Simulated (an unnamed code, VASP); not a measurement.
# NbRu3C: VASP beside the unnamed code, part 3 of 3

Aim: how closely do two programs agree when they are given the same cell, functional and k mesh? The cell is taken from a series of runs on this material, whose earlier steps may have relaxed, scaled, displaced or heated it; both programs get it as it stands.

VASP 6.6.1 and the unnamed code.

So far: The starting structure; VASP: zone-centre phonons, PBEsol.

## (3) the unnamed code: zone-centre phonons, PBEsol

Level of this step: the unnamed code beside VASP: Kohn-Sham DFT, plane waves, PBEsol (unnamed code).

The unnamed code runs on its PAW soft_1 files.

The same cell, functional, mesh and smearing now go to the unnamed code, which takes its cutoff from its data sets.

Contents of input.yaml:

```yaml
crystal:
  lattice:
    - [4.0090600133, 0.0, 0.0]
    - [0.0, 4.0090600133, 0.0]
    - [0.0, 0.0, 4.0090600133]
  atoms:
    - { symbol: Nb, position: [0.0, 0.0, 0.0] }
    - { symbol: Ru, position: [0.0, 0.5, 0.5] }
    - { symbol: Ru, position: [0.5, 0.0, 0.5] }
    - { symbol: Ru, position: [0.5, 0.5, 0.0] }
    - { symbol: C, position: [0.5, 0.5, 0.5] }
kpoints:
  mp_grid: { grid: [12, 12, 12] }
hamiltonian:
  xc: pbesol
  pseudopotentials: { kind: paw, paw: { folder: soft_1 }, xc_functional: pbe }
scf:
  occupations: { method: methfessel_paxton, width: 0.2 }
output:
  eigenvalues: true
phonons:
  method: dfpt
  qmesh: [2, 2, 2]
  temperatures: { t_max: 1000, t_step: 50 }
  qpath:
    path:
      - [[0.0, 0.0, 0.0], [0.0, 0.5, 0.0], [0.5, 0.5, 0.0], [0.0, 0.0, 0.0], [0.5, 0.5, 0.5], [0.0, 0.5, 0.0]]
      - [[0.5, 0.5, 0.5], [0.5, 0.5, 0.0]]
    npoints: 10
```

Run with:

```bash
$ dft run input.yaml --threads 4 --pin off --max-ram 10240MiB --backend cpu --events-out ev --progress --plain --runs-dir out
```

Numbers of over 12 decimals in the logs are rounded to 6 here.

The log of the run:

```text
Engine: dft, aarch64-unknown-linux-gnu
Pseudopotentials: kind: paw
Pseudopotential: Nb, paw, valence charge 13, recommended cutoff 420 eV (normal), soft_1/Nb.paw
Pseudopotential: Ru, paw, valence charge 16, recommended cutoff 420 eV (normal), soft_1/Ru.paw
Pseudopotential: C, paw, valence charge 4, recommended cutoff 420 eV (normal), soft_1/C.paw
Functional definition: PBEsol
  exchange = pbesol_x
  correlation = pbesol_c
Crystal: 5 atoms, lattice volume = 64.436 Å³
Basis set: ecut = 420 eV, 1237 PW (Γ), exchange–correlation on 54×54×54 points (8 copies of the dense FFT grid, shifted against one another)
Bands: 39, of which v1, the nominal top of the filled ones, is band 33 counted from 1 (32 counted from 0)
Symmetry: 48 space group operations
k-points: 84 of 1728
Non-local potential: Nb, projectors of the file, l = 0: 3, l = 1: 2, l = 2: 2, l = 3: 1
Non-local potential: Ru, projectors of the file, l = 0: 3, l = 1: 2, l = 2: 2, l = 3: 1
Non-local potential: C, projectors of the file, l = 0: 2, l = 1: 2, l = 2: 1
PAW form: soft (Blöchl's): semilocal exchange-correlation on the pseudo side does not see the compensation charge
PAW frozen core: Nb, regenerated for the run's functional, and the local potential with it (the file was generated under x = pbe(κ = 0.804, μ = 0.219515), c = pbe(β = 0.066725))
PAW frozen core: Ru, regenerated for the run's functional, and the local potential with it (the file was generated under x = pbe(κ = 0.804, μ = 0.219515), c = pbe(β = 0.066725))
PAW frozen core: C, regenerated for the run's functional, and the local potential with it (the file was generated under x = pbe(κ = 0.804, μ = 0.219515), c = pbe(β = 0.066725))
PAW one-centre angular grid: Nb, 590 points (default); XC on 64 Gauss nodes
PAW one-centre angular grid: Ru, 590 points (default); XC on 64 Gauss nodes
PAW one-centre angular grid: C, 110 points (default); XC on 64 Gauss nodes
Initial density: superposition of atomic densities (chi_scale 0.1, normalization cell, long waves kept (reshape's long-wave potential 0.00 eV rms))
Initial wavefunctions: pseudopotential atomic-orbital guess
Functional: x = pbesol(κ = 0.804, μ = 0.123457), c = pbesol(β = 0.046)
SCF iter   1: F=—  HF=-22197.418463 eV  |F-HF|=—  |Δ(HF+E_count)|=         —  Δρ=1.85e-1  dr2=3.02e1  ethr=3.10e-3  ⟨swp⟩=5.0  Hψ=10833  notcnv=0
preconditioner: auto → Kerker (q_TF=auto, 2.732 Å⁻¹)  [metal: Δε(μ)=0.016 eV  Ē_g=6.024 eV  σ=0.200 eV  W_gap=0.07  n_scr=26 (ndim 8)  ℏωp=26.6 eV  f_vac=0.000  D(μ)=2.79/eV (n_scr^D=26)]
SCF iter   2: F=—  HF=-22192.964589 eV  |F-HF|=—  |Δ(HF+E_count)|=    4.45e0  S|Δr|=    0.00e0  Δρ=7.79e-2  dr2=5.27e0  ethr=3.10e-3  ⟨swp⟩=2.2  Hψ=6864  notcnv=0  defer=32
SCF iter   3: F=—  HF=-22192.112521 eV  |F-HF|=—  |Δ(HF+E_count)|=   8.52e-1  S|Δr|=    0.00e0  Δρ=1.53e-2  dr2=1.34e-1  ethr=3.10e-3  ⟨swp⟩=2.0  Hψ=5226  notcnv=0  defer=25
SCF iter   4: F=—  HF=-22192.107645 eV  |F-HF|=—  |Δ(HF+E_count)|=   4.88e-3  S|Δr|=    0.00e0  Δρ=5.44e-3  dr2=2.59e-2  ethr=2.06e-4  ⟨swp⟩=2.3  Hψ=6359  notcnv=0  defer=11
SCF iter   5: F=—  HF=-22192.104371 eV  |F-HF|=—  |Δ(HF+E_count)|=   3.27e-3  S|Δr|=    0.00e0  Δρ=1.29e-3  dr2=1.43e-3  ethr=3.98e-5  ⟨swp⟩=1.1  Hψ=3276  notcnv=0  defer=11
SCF iter   6: F=—  HF=-22192.104112 eV  |F-HF|=—  |Δ(HF+E_count)|=   2.60e-4  S|Δr|=    0.00e0  Δρ=2.56e-4  dr2=5.41e-5  ethr=2.20e-6  ⟨swp⟩=1.8  Hψ=3685  notcnv=0  defer=11
SCF iter   7: F=—  HF=-22192.104104 eV  |F-HF|=—  |Δ(HF+E_count)|=   8.07e-6  S|Δr|=    0.00e0  Δρ=1.11e-4  dr2=1.14e-5  ethr=8.32e-8  ⟨swp⟩=2.0  Hψ=4608  notcnv=0  defer=11
SCF iter   8: F=—  HF=-22192.104101 eV  |F-HF|=—  |Δ(HF+E_count)|=   2.46e-6  S|Δr|=    0.00e0  Δρ=2.35e-5  dr2=4.61e-7  ethr=1.75e-8  ⟨swp⟩=1.3  Hψ=3295  notcnv=0  defer=11
SCF iter   9: F=—  HF=-22192.104101 eV  |F-HF|=—  |Δ(HF+E_count)|=   5.59e-7  S|Δr|=    0.00e0  Δρ=2.62e-6  dr2=6.06e-9  ethr=7.08e-10  ⟨swp⟩=2.1  Hψ=4125  notcnv=0  defer=11
SCF iter  10: F=—  HF=-22192.104101 eV  |F-HF|=—  |Δ(HF+E_count)|=  8.80e-10  S|Δr|=    0.00e0  Δρ=3.75e-7  dr2=7.36e-11  ethr=9.33e-12  ⟨swp⟩=2.0  Hψ=4372  notcnv=0  defer=11
SCF iter  11: F=-22192.104101 eV  HF=-22192.104101 eV  |F-HF|=7.28e-12  |Δ(HF+E_count)|=  1.46e-11  S|Δr|=    0.00e0  Δρ=7.17e-8  dr2=2.46e-12  ethr=1.00e-12  ⟨swp⟩=6.2  Hψ=13760  notcnv=0
SCF 1 converged in 11 iterations: F = -22192.104101 eV  dr2 = 2.46e-12
  greatest PAW one-centre occupation: 1.000 electrons in one spin orbital (limit 2), on the Ru atom at site 3 (counted from 0), in its partial waves of l = 0
phonons: the bands overlap, so this run is a metal and interpolates without the dipole-dipole term. If the crystal is really an insulator or semiconductor, its LO-TO splitting is missing
NSCF: frozen V_eff on 84 k-points
NSCF: frozen V_eff on 343 k-points
DFPT response loops at q = (0, 0, 0) (fractional): preconditioner auto → Kerker (q_TF=auto, 2.732 Å⁻¹) (partly filled bands, converged f_vac=0.000); β = 1.00, the filter's whole step (`scf.mixing.beta` (0.50) is not read by the response loops under this deck's `scf.mixing.preconditioner`; to damp them name `kerker` or `kerker_dos`, under which they read `scf.mixing.beta`, and type it under 1.00, their step now; both keys bind the ground state too); Broyden in place of MSR1
NSCF: frozen V_eff on 686 k-points
DFPT response loops at q = (0, 0, -0.5) (fractional): mixed as the last ones told, above
NSCF: frozen V_eff on 686 k-points
DFPT response loops at q = (0, -0.5, -0.5) (fractional): mixed as the last ones told, above
NSCF: frozen V_eff on 686 k-points
DFPT response loops at q = (-0.5, -0.5, -0.5) (fractional): mixed as the last ones told, above
SCF converged after 11 iterations
Stability not checked: this state was not tested for a lower state beside it, because cold or Methfessel-Paxton smearing, or corrected tetrahedra, fill the levels in a way that the test cannot read (fill_not_monotonic; see scf.lower_state_search)
Free energy (F): -22192.104101 eV
Harris-Foulkes:  -22192.104101 eV  (|F-HF|=7.28e-12)
Internal energy: -22192.102814 eV  (E = F + TS)
E sigma→0 (E₀):  -22192.103779 eV
Entropy (-TS):   -0.001286 eV (-0.257 meV/atom)
Fermi energy:    21.499911 eV
--- Per-component energies (eV) ---
  E_band       = -271.885368
  E_kinetic    = 1845.534429
  E_local      = -4919.317618  (includes V_loc(G=0)·N_el)
  E_nonlocal   = 1364.116002
  E_hartree    = 1665.392106
  E_xc         = -720.636514
  E_vxc        = -904.080421  (∫ρ·V_xc dr)
  E_paw        = -13443.781891  (= ΣΔE_a)
  E_vpaw       = -988.924048  (= ΣTr[D̂ρ^β])
  E_aug_tail   = 0.002118  (compensation charges beyond the density's cutoff)
  E_ewald      = -7984.381146
  E_core_change = 0.969700  (= ΣΔE_core)
  E_smearing   = -0.001286  (= −TS)
  E_closure    = 0.000000  (closes the sum)
  Σ components = -22192.104101   (vs F -22192.104101, Δ=0.00e0)
--- Band table (eV; the first three rows and the last of 84) ---
  k-point 0: bands = [... 29 lower, 20.0306, 20.0306, 22.1682, 22.2019, 22.2019, 22.2019, 23.4446, 23.4446, ... 2 higher]
  k-point 1: bands = [... 29 lower, 20.0396, 20.2796, 22.0912, 22.2021, 22.2116, 22.2116, 23.3955, 23.4302, ... 2 higher]
  k-point 2: bands = [... 29 lower, 20.0623, 20.4963, 21.8595, 22.2028, 22.2424, 22.2424, 23.2700, 23.3410, ... 2 higher]
  k-point 83: bands = [... 29 lower, 21.6699, 21.6699, 21.6699, 21.9482, 21.9482, 21.9482, 22.7418, 22.7418, ... 2 higher]
--- Phonons (Γ-DFPT): 4 representative perturbations + reference (Σ response iterations 14) ---
  ASR residual: 3.360e-5 → 0.000e0 eV/Å²; symmetrization residual: 3.889e-6 eV/Å²
  ASR residual per site (eV/Å²): 1.20e-5 2.09e-5 2.09e-5 2.09e-5 3.36e-5
  Γ frequencies (cm⁻¹): 0.00 0.00 0.00 70.51 70.51 70.51 94.83 94.83 94.83 140.09 140.09 140.09 568.45 568.45 568.45
--- Phonons (arbitrary-q DFPT): 4 irreducible q on the 2×2×2 mesh ---
  q = [0.0000, 0.0000, 0.0000] (star 1, of the zone-centre solve; hermiticity 4.00e-7, symmetrization 1.10e-12): -0.00 0.00 0.00 70.51 70.51 70.51 94.83 94.83 94.83 140.09 140.09 140.09 568.45 568.45 568.45
  q = [0.0000, 0.0000, -0.5000] (star 3, 9 solved perturbations in 2646 linear systems a pass and spin channel, the states on 343 of 1728 k-point pairs; hermiticity 2.89e-7, symmetrization 8.82e-12): 70.51 70.51 115.77 115.77 136.77 136.77 137.23 153.17 153.17 155.74 189.28 244.32 551.97 551.97 743.28
  q = [0.0000, -0.5000, -0.5000] (star 3, 9 solved perturbations in 2646 linear systems a pass and spin channel, the states on 343 of 1728 k-point pairs; hermiticity 1.89e-7, symmetrization 8.07e-12): 74.97 74.97 77.90 117.03 124.46 124.46 150.07 150.07 156.71 166.55 209.56 317.10 514.49 744.12 744.12
  q = [-0.5000, -0.5000, -0.5000] (star 1, 4 solved perturbations in 931 linear systems a pass and spin channel, the states on 343 of 1728 k-point pairs; hermiticity 1.79e-7, symmetrization 8.34e-12): 51.98 51.98 51.98 87.89 87.89 87.89 123.92 123.92 123.92 219.02 219.02 340.68 763.90 763.90 763.90
  sum rule: each row above includes the acoustic sum rule's correction from the zone centre's row sums; it moved no ω² by more than (0.87 cm⁻¹)²
  mesh force constants: q→R imaginary residual 5.26e-18; ASR residual 3.360e-5 → 0.000e0 eV/Å²; symmetrization residual 1.776e-14 eV/Å²
  interpolated dispersion: 62 rows × 15 modes
  density of states and harmonic sums: on the 16×16×16 q-mesh, interpolated from the force constants of a 2×2×2 supercell (no non-analytic term)
  largest difference from the sums on the solved wave vectors: F 1.77e-2 eV, S 4.99e-5 and C_V 3.22e-5 eV/K
  zero-point energy: 0.224401 eV/cell   skipped modes (ω ≤ 0): 3   left out of the sums: 4.88e-5 of the cell's modes: C_V's classical limit lies that fraction below 3 k_B per atom; for a crystal, a wire or a layer, F and S can be off by more, and a phonons.interpolated_qmesh denser along its periods is the remedy for the sampling
```

The job ended after 11 min (4 threads of Arm Neoverse V1, shared host; peak memory 2.3 GiB).

In the SCF lines HF is the Harris–Foulkes energy and dr2 the Hartree energy of the density residual, in eV; the loop may stop once dr2 is under the threshold and the program's other checks hold. Hψ counts applications of the Hamiltonian.

## (4) Comparison

Known differences besides the potentials themselves: VASP's run holds the zone centre alone; the data sets hold 65 valence electrons in the unnamed code (on its PAW soft_1 files) and 59 in VASP; the cutoff is 420 eV in the unnamed code and 600 eV in VASP; the unnamed code makes its cores anew for this functional, VASP keeps those of its PBE data sets. Total energies have different zeros and are not compared.

The two programs side by side:

| quantity | unnamed code | VASP | difference |
| --- | --- | --- | --- |
| optical mode 1 to 3 (cm⁻¹) | 70.5 | 71.4 | -1.27 % |
| optical mode 4 to 6 (cm⁻¹) | 94.8 | 96.7 | -1.96 % |
| optical mode 7 to 9 (cm⁻¹) | 140.1 | 141.0 | -0.67 % |
| optical mode 10 to 12 (cm⁻¹) | 568.5 | 575.1 | -1.16 % |

Modes are paired by rising frequency, not by their patterns, so a pair may set unlike modes beside each other; they are those without the splitting of longitudinal modes.

## (5) What came out

- r.m.s. difference of the optical zone-centre modes, each program's sorted by frequency (zone-centre phonons, PBEsol): 3.5 cm⁻¹
- difference in optical mode 4 to 6 (zone-centre phonons, PBEsol): -2.0 %

The r.m.s. difference of the optical zone-centre modes, each program's sorted by frequency is 3.5 cm⁻¹ (zone-centre phonons, PBEsol). The data sets hold unlike numbers of valence electrons (65 in the unnamed code and 59 in VASP), so part of the differences may come from the potentials. Among the rows given in per cent, the largest difference of the zone-centre phonons, PBEsol pair is in optical mode 4 to 6, -2.0 %. Such differences can come from data sets, numerical settings and the points named under the comparisons, not from the functional's error against experiment.

[Lines on the potential files, build, host, timing and source positions are cut from VASP's logs without a mark.]

[Logs are printed without paths, hosts, clocks, repeated set-up lines and the standing remarks that a program may print on its own settings, such as how far it seeks lower states.]

[Hosts, paths, dates, database ids (printed as entryN), source tags and the programs' standing remarks are cut or masked in the printed files.]

[VASP runs that did not converge can be left out without a line of their own.]
